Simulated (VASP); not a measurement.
# Li (Fm-3m) in VASP: notebook

One crystal, Li, is run at these levels: r2SCAN; tasks: single point.

Everything below comes from runs of VASP 6.6.1. Logs are shortened: lines on timing, memory, paths and dates and some standing lists are left out, and cuts for length are marked.

**1. The crystal as given**

Symmetry: Fm-3m, No. 225, cubic system. Conventional cell: a = 4.376 Å, b = 4.376 Å, c = 4.376 Å, α = 90.00°, β = 90.00°, γ = 90.00°. Li (site symmetry m-3m) has 12 Li at 3.09 Å as nearest neighbours.

This isn't the form of Li at room conditions, which is bcc.

**2. Single point, r2SCAN**

Contents of POSCAR:

```
Li
1.0
    0.0000000000      2.1882032989      2.1882032989
    2.1882032989      0.0000000000      2.1882032989
    2.1882032989      2.1882032989      0.0000000000
Li
1
Direct
    0.0000000000      0.0000000000      0.0000000000
```

Contents of INCAR.step1:

```
SYSTEM = Li
PREC = Accurate
ENCUT = 520
ISMEAR = 0
SIGMA = 0.1
LREAL = .FALSE.
LASPH = .TRUE.
NELM = 100
NBANDS = 8
GGA = PE
ALGO = Normal
EDIFF = 1E-4
LWAVE = .TRUE.
LCHARG = .FALSE.
```

Contents of INCAR.step2:

```
SYSTEM = Li
PREC = Accurate
ENCUT = 520
EDIFF = 1E-6
ISMEAR = 0
SIGMA = 0.1
LREAL = .FALSE.
LASPH = .TRUE.
NELM = 100
ALGO = Normal
ISIF = 2
LWAVE = .FALSE.
LCHARG = .TRUE.
METAGGA = R2SCAN
LMIXTAU = .TRUE.
LELF = .TRUE.
LVHAR = .TRUE.
NBANDS = 8
ISTART = 1
```

Contents of KPOINTS:

```
regular mesh
0
G
  16 16 16
  0 0 0
```

Potentials or basis: VASP PAW PBE potentials, release 64 (Li_sv).

Command:

```sh
cat potpaw_PBE.64/Li_sv/POTCAR > POTCAR
cp INCAR.step1 INCAR
mpirun -np 1 vasp_std > vasp.out
cp INCAR.step2 INCAR
mpirun -np 1 vasp_std > vasp.out
```

OUTCAR:

```text
SYSTEM = Li
   PREC = Accurate
   ENCUT = 520
   EDIFF = 1E-6
   ISMEAR = 0
   LREAL = .FALSE.
   LASPH = .TRUE.
   NELM = 100
   ISIF = 2
   METAGGA = R2SCAN
   ISTART = 1

 ion  position               nearest neighbor table
   1  0.000  0.000  0.000-

  LATTYP: Found a face centered cubic cell.
 ALAT       =     4.3764065978

  Lattice vectors:

 A1 = (   0.0000000000,   2.1882032989,   2.1882032989)
 A2 = (   2.1882032989,   0.0000000000,   2.1882032989)
 A3 = (   2.1882032989,   2.1882032989,   0.0000000000)

Analysis of symmetry for initial positions (statically):
=====================================================================
 Subroutine PRICEL returns:
 Original cell was already a primitive cell.

 Routine SETGRP: Setting up the symmetry group for a
 face centered cubic supercell.

 Subroutine GETGRP returns: Found 48 space group operations
 (whereof 48 operations were pure point group operations)
 out of a pool of 48 trial point group operations.

The static configuration has the point symmetry O_h .

Analysis of symmetry for dynamics (positions and initial velocities):
=====================================================================
 Subroutine PRICEL returns:
 Original cell was already a primitive cell.

 Routine SETGRP: Setting up the symmetry group for a
 face centered cubic supercell.

 Subroutine GETGRP returns: Found 48 space group operations
 (whereof 48 operations were pure point group operations)
 out of a pool of 48 trial point group operations.

The dynamic configuration has the point symmetry O_h .

 Subroutine INISYM returns: Found 48 space group operations
 (whereof 48 operations are pure point group operations),
 and found     1 'primitive' translations

----------------------------------------------------------------------------------------

                                     Primitive cell

  volume of cell :      20.9553

  direct lattice vectors                    reciprocal lattice vectors
     0.000000000  2.188203299  2.188203299    -0.228497965  0.228497965  0.228497965
     2.188203299  0.000000000  2.188203299     0.228497965 -0.228497965  0.228497965
     2.188203299  2.188203299  0.000000000     0.228497965  0.228497965 -0.228497965

  length of vectors
     3.094586783  3.094586783  3.094586783     0.395770084  0.395770084  0.395770084

  position of ions in fractional coordinates (direct lattice)
     0.000000000  0.000000000  0.000000000

  ion indices of the primitive-cell ions
   primitive index   ion index
                 1           1

----------------------------------------------------------------------------------------

 KPOINTS: regular mesh

Automatic generation of k-mesh.
 Grid dimensions read from file:
 generate k-points for:   16   16   16

 Generating k-lattice:

  Cartesian coordinates                     Fractional coordinates (reciprocal lattice)
    -0.014281123  0.014281123  0.014281123     0.062500000  0.000000000  0.000000000
     0.014281123 -0.014281123  0.014281123     0.000000000  0.062500000  0.000000000
     0.014281123  0.014281123 -0.014281123     0.000000000  0.000000000  0.062500000

  Length of vectors
     0.024735630  0.024735630  0.024735630

  Shift w.r.t. Gamma in fractional coordinates (k-lattice)
     0.000000000  0.000000000  0.000000000

 Subroutine IBZKPT returns following result:
 ===========================================

 Found    145 irreducible k-points:

 Following reciprocal coordinates:
            Coordinates               Weight
  0.000000  0.000000  0.000000      1.000000
  0.062500  0.000000  0.000000      8.000000
  0.125000  0.000000  0.000000      8.000000
  0.187500  0.000000  0.000000      8.000000
  0.250000  0.000000  0.000000      8.000000
  0.312500  0.000000  0.000000      8.000000
[... 16 lines left out ...]
 -0.125000  0.062500  0.000000     24.000000
 -0.062500  0.062500  0.000000     12.000000
 [... further k-points ...]
   k-points           NKPTS =    145   k-points in BZ     NKDIM =    145   number of bands    NBANDS=      8
   number of dos      NEDOS =    301   number of ions     NIONS =      1
   total plane-waves  NPLWV =  13824
   dimension x,y,z NGX =    24 NGY =   24 NGZ =   24
   dimension x,y,z NGXF=    48 NGYF=   48 NGZF=   48
   ions per type =               1
   NGX,Y,Z   is equivalent  to a cutoff of  12.89, 12.89, 12.89 a.u.
   NGXF,Y,Z  is equivalent  to a cutoff of  25.79, 25.79, 25.79 a.u.
 SYSTEM =  Li
   PREC   = accura    normal or accurate (medium, high low for compatibility)
   ISTART =      1    job   : 0-new  1-cont  2-samecut
   ICHARG =      0    charge: 1-file 2-atom 10-const
   ISPIN  =      1    spin polarized calculation?
   LNONCOLLINEAR =      F non collinear calculations
   LSORBIT =      F    spin-orbit coupling
   LASPH  =      T    aspherical Exc in radial PAW
   ENCUT  =  520.0 eV  38.22 Ry    6.18 a.u.   5.75  5.75  5.75*2*pi/ulx,y,z
   NELM   =    100;   NELMIN=  2; NELMDL=  0     # of ELM steps
   EDIFF  = 0.1E-05   stopping-criterion for ELM
   LREAL  =      F    real-space projection
   EDIFFG = 0.1E-04   stopping-criterion for IOM
   NSW    =      0    number of steps for IOM
   IBRION =     -1    ionic relax: 0-MD 1-quasi-New 2-CG
   NFREE  =      0    steps in history (QN), initial steepest desc. (CG)
   ISIF   =      2    stress and relaxation
   ISYM   =      2    0-nonsym 1-usesym 2-fastsym
   POTIM  = 0.5000    time-step for ionic-motion
   TEBEG  =    0.0;   TEEND  =   0.0 temperature during run
   PSTRESS=    0.0 pullay stress
   NELECT =       3.0000    total number of electrons
   NUPDOWN=      -1.0000    fix difference up-down
   EMIN   =  10.00;   EMAX   =-10.00  energy-range for DOS
   EFERMI =   0.00;   METHOD = LEGACY
   ISMEAR =     0;   SIGMA  =   0.10  broadening in eV -4-tet -1-fermi 0-gaus
   EFERMI_NEDOS =   21; number of points for ismear=-14 and -15
   IALGO  =     38    algorithm
   IMIX   =      4    mixing-type and parameters
     AMIX     =   0.40;   BMIX     =  1.00
     AMIX_MAG =   1.60;   BMIX_MAG =  1.00
  volume/ion in A,a.u.               =      20.96       141.41
  Fermi-wavevector in a.u.,A,eV,Ry     =   0.856415  1.618390  9.979147  0.733447
  Thomas-Fermi vector in A             =   1.973313
   LORBIT       =      0    0 simple, 1 ext, 2 COOP (PROOUT), +10 PAW based schemes
   METAGGA = R2SCAN    functional components
   LHFCALC =     F    Hartree Fock is set to
   AEXX    =    0.0000 exact exchange contribution
   IVDW    =     0    specifies the selected vdW correction
   LEPSILON=     F    determine dielectric tensor
   LRPA    =     F    only Hartree local field effects (RPA)
 non-spin polarized calculation
 Gauss-broadening in eV      SIGMA  =   0.10
  energy-cutoff  :      520.00
  volume of cell :       20.96
 maximum number of plane-waves:       588
   NGX = 11   NGY = 11   NGZ = 11

 number of electron       3.0000000 magnetization

 Free energy of the ion-electron system (eV)
  ---------------------------------------------------
  ext. energy  EPLUGINS =         0.00000000
  ---------------------------------------------------
  free energy    TOTEN  =        -2.38740820 eV

  energy without entropy =       -2.38534511  energy(sigma->0) =       -2.38637665

 E-fermi :   0.5402     XC(G=0):  -7.3568

 val. band max:        0.4694113898   @ k =   0.4375   0.3750   0.0625
 cond. band min:       0.5571450737   @ k =   0.5000   0.0000   0.0000
 fundamental gap:      0.0877336839
 Fermi energy:         0.5402284976

 k-point     1 :       0.0000    0.0000    0.0000
  band No.  band energies     occupation
      1     -47.6338      2.00000
      2      -3.2394      2.00000
      3      16.2180      0.00000
      4      16.2180      0.00000
      5      16.2195      0.00000
      6      19.5150      0.00000
      7      19.5150      0.00000
      8      19.5153      0.00000

 k-point     2 :       0.0625    0.0000    0.0000
  band No.  band energies     occupation
      1     -47.6333      2.00000
      2      -3.1648      2.00000
      3      15.2268      0.00000
      4      16.0043      0.00000
      5      16.0056      0.00000
      6      19.0166      0.00000
      7      19.8664      0.00000
      8      19.8667      0.00000

 k-point     3 :       0.1250    0.0000    0.0000
  band No.  band energies     occupation
      1     -47.6315      2.00000
      2      -2.9407      2.00000
      3      13.2169      0.00000
      4      15.5581      0.00000
      5      15.5593      0.00000
      6      19.0264      0.00000
      7      20.6295      0.00000
      8      20.6300      0.00000

 k-point     4 :       0.1875    0.0000    0.0000
  band No.  band energies     occupation
      1     -47.6289      2.00000
      2      -2.5676      2.00000
      3      11.0774      0.00000
      4      15.1099      0.00000
      5      15.1109      0.00000
      6      19.2806      0.00000
      7      20.9144      0.00000
      8      20.9150      0.00000

 k-point     5 :       0.2500    0.0000    0.0000
  band No.  band energies     occupation
      1     -47.6257      2.00000
      2      -2.0479      2.00000
      3       9.0381      0.00000
      4      14.7527      0.00000
      5      14.7537      0.00000
      6      19.4531      0.00000
      7      20.1416      0.00000
      8      20.1421      0.00000
[... 177 lines left out ...]
 k-point    22 :      -0.1875    0.0625    0.0000
  band No.  band energies     occupation
      1     -47.6274      2.00000
      2      -2.3430      2.00000
      3      10.3979      0.00000
      4      13.6833      0.00000
      5      15.8104      0.00000
      6      19.2469      0.00000
      7      20.0831      0.00000
      8      20.7438      0.00000

 k-point    23 :      -0.1250    0.0625    0.0000
  band No.  band energies     occupation
      1     -47.6302      2.00000
      2      -2.7661      2.00000
      3      12.4849      0.00000
      4      14.1149      0.00000
      5      16.1753      0.00000
      6      19.0056      0.00000
      7      20.2481      0.00000
      8      21.5971      0.00000

 k-point    24 :      -0.0625    0.0625    0.0000
  band No.  band energies     occupation
      1     -47.6323      2.00000
      2      -3.0404      2.00000
      3      14.4370      0.00000
      4      14.7628      0.00000
      5      16.3097      0.00000
      6      18.7844      0.00000
      7      19.7783      0.00000
      8      21.1995      0.00000

 [... further k-points ...]
[... 5 lines left out ...]
  --------------------------------------------------------------------------------------
  -------------------------------------------------------------------------------------
  Total       -0.0746645     -0.0746645     -0.0746645      0.0000000     -0.0000000     -0.0000000
  in kB       -5.7086296     -5.7086296     -5.7086296      0.0000000     -0.0000000     -0.0000000
  external PRESSURE =      -5.7086296 kB  Pullay stress =       0.0000000 kB

 VOLUME and BASIS-vectors are now :
 -----------------------------------------------------------------------------
  energy-cutoff  :      520.00
  volume of cell :       20.96
      direct lattice vectors                 reciprocal lattice vectors
     0.000000000  2.188203299  2.188203299    -0.228497965  0.228497965  0.228497965
     2.188203299  0.000000000  2.188203299     0.228497965 -0.228497965  0.228497965
     2.188203299  2.188203299  0.000000000     0.228497965  0.228497965 -0.228497965

 POSITION                                       TOTAL-FORCE (eV/Angst)
 -----------------------------------------------------------------------------------
      0.00000      0.00000      0.00000         0.000000      0.000000      0.000000
 -----------------------------------------------------------------------------------
    total drift:                               -0.000000      0.000000     -0.000000

  FREE ENERGIE OF THE ION-ELECTRON SYSTEM (eV)
  ---------------------------------------------------
  free  energy   TOTEN  =        -2.3874081965 eV

  energy  without entropy=       -2.3853451123  energy(sigma->0) =       -2.38637665
```

It took 37 s on 1 thread of Intel Xeon 6975P-C (Granite Rapids), shared host; peak memory 0.14 GiB.

What came out:

| Quantity | Value |
| --- | --- |
| Free energy | -2.3874 eV |
| Band gap on the k mesh | none (metal or under the smearing width) |

Levels at points of the mesh, in eV from the Fermi level:
```
           k point  band 1  band 2  band 3  band 4  band 5
(0.00, 0.00, 0.00)  -48.17   -3.78   15.68   15.68   15.68
(0.50, 0.00, 0.00)  -48.16    0.02    3.10   13.76   13.77
(0.50, 0.50, 0.00)  -48.15    1.67    4.94    9.12    9.12
```

Caveat: the cutoff is under 1.25 times the usual one of these potentials, so pressure, stress and relaxed cells hold a basis-set (Pulay) error; the PAW data sets were made with another functional, which shifts forces and pressure a little.

[end of part 1 of 2]
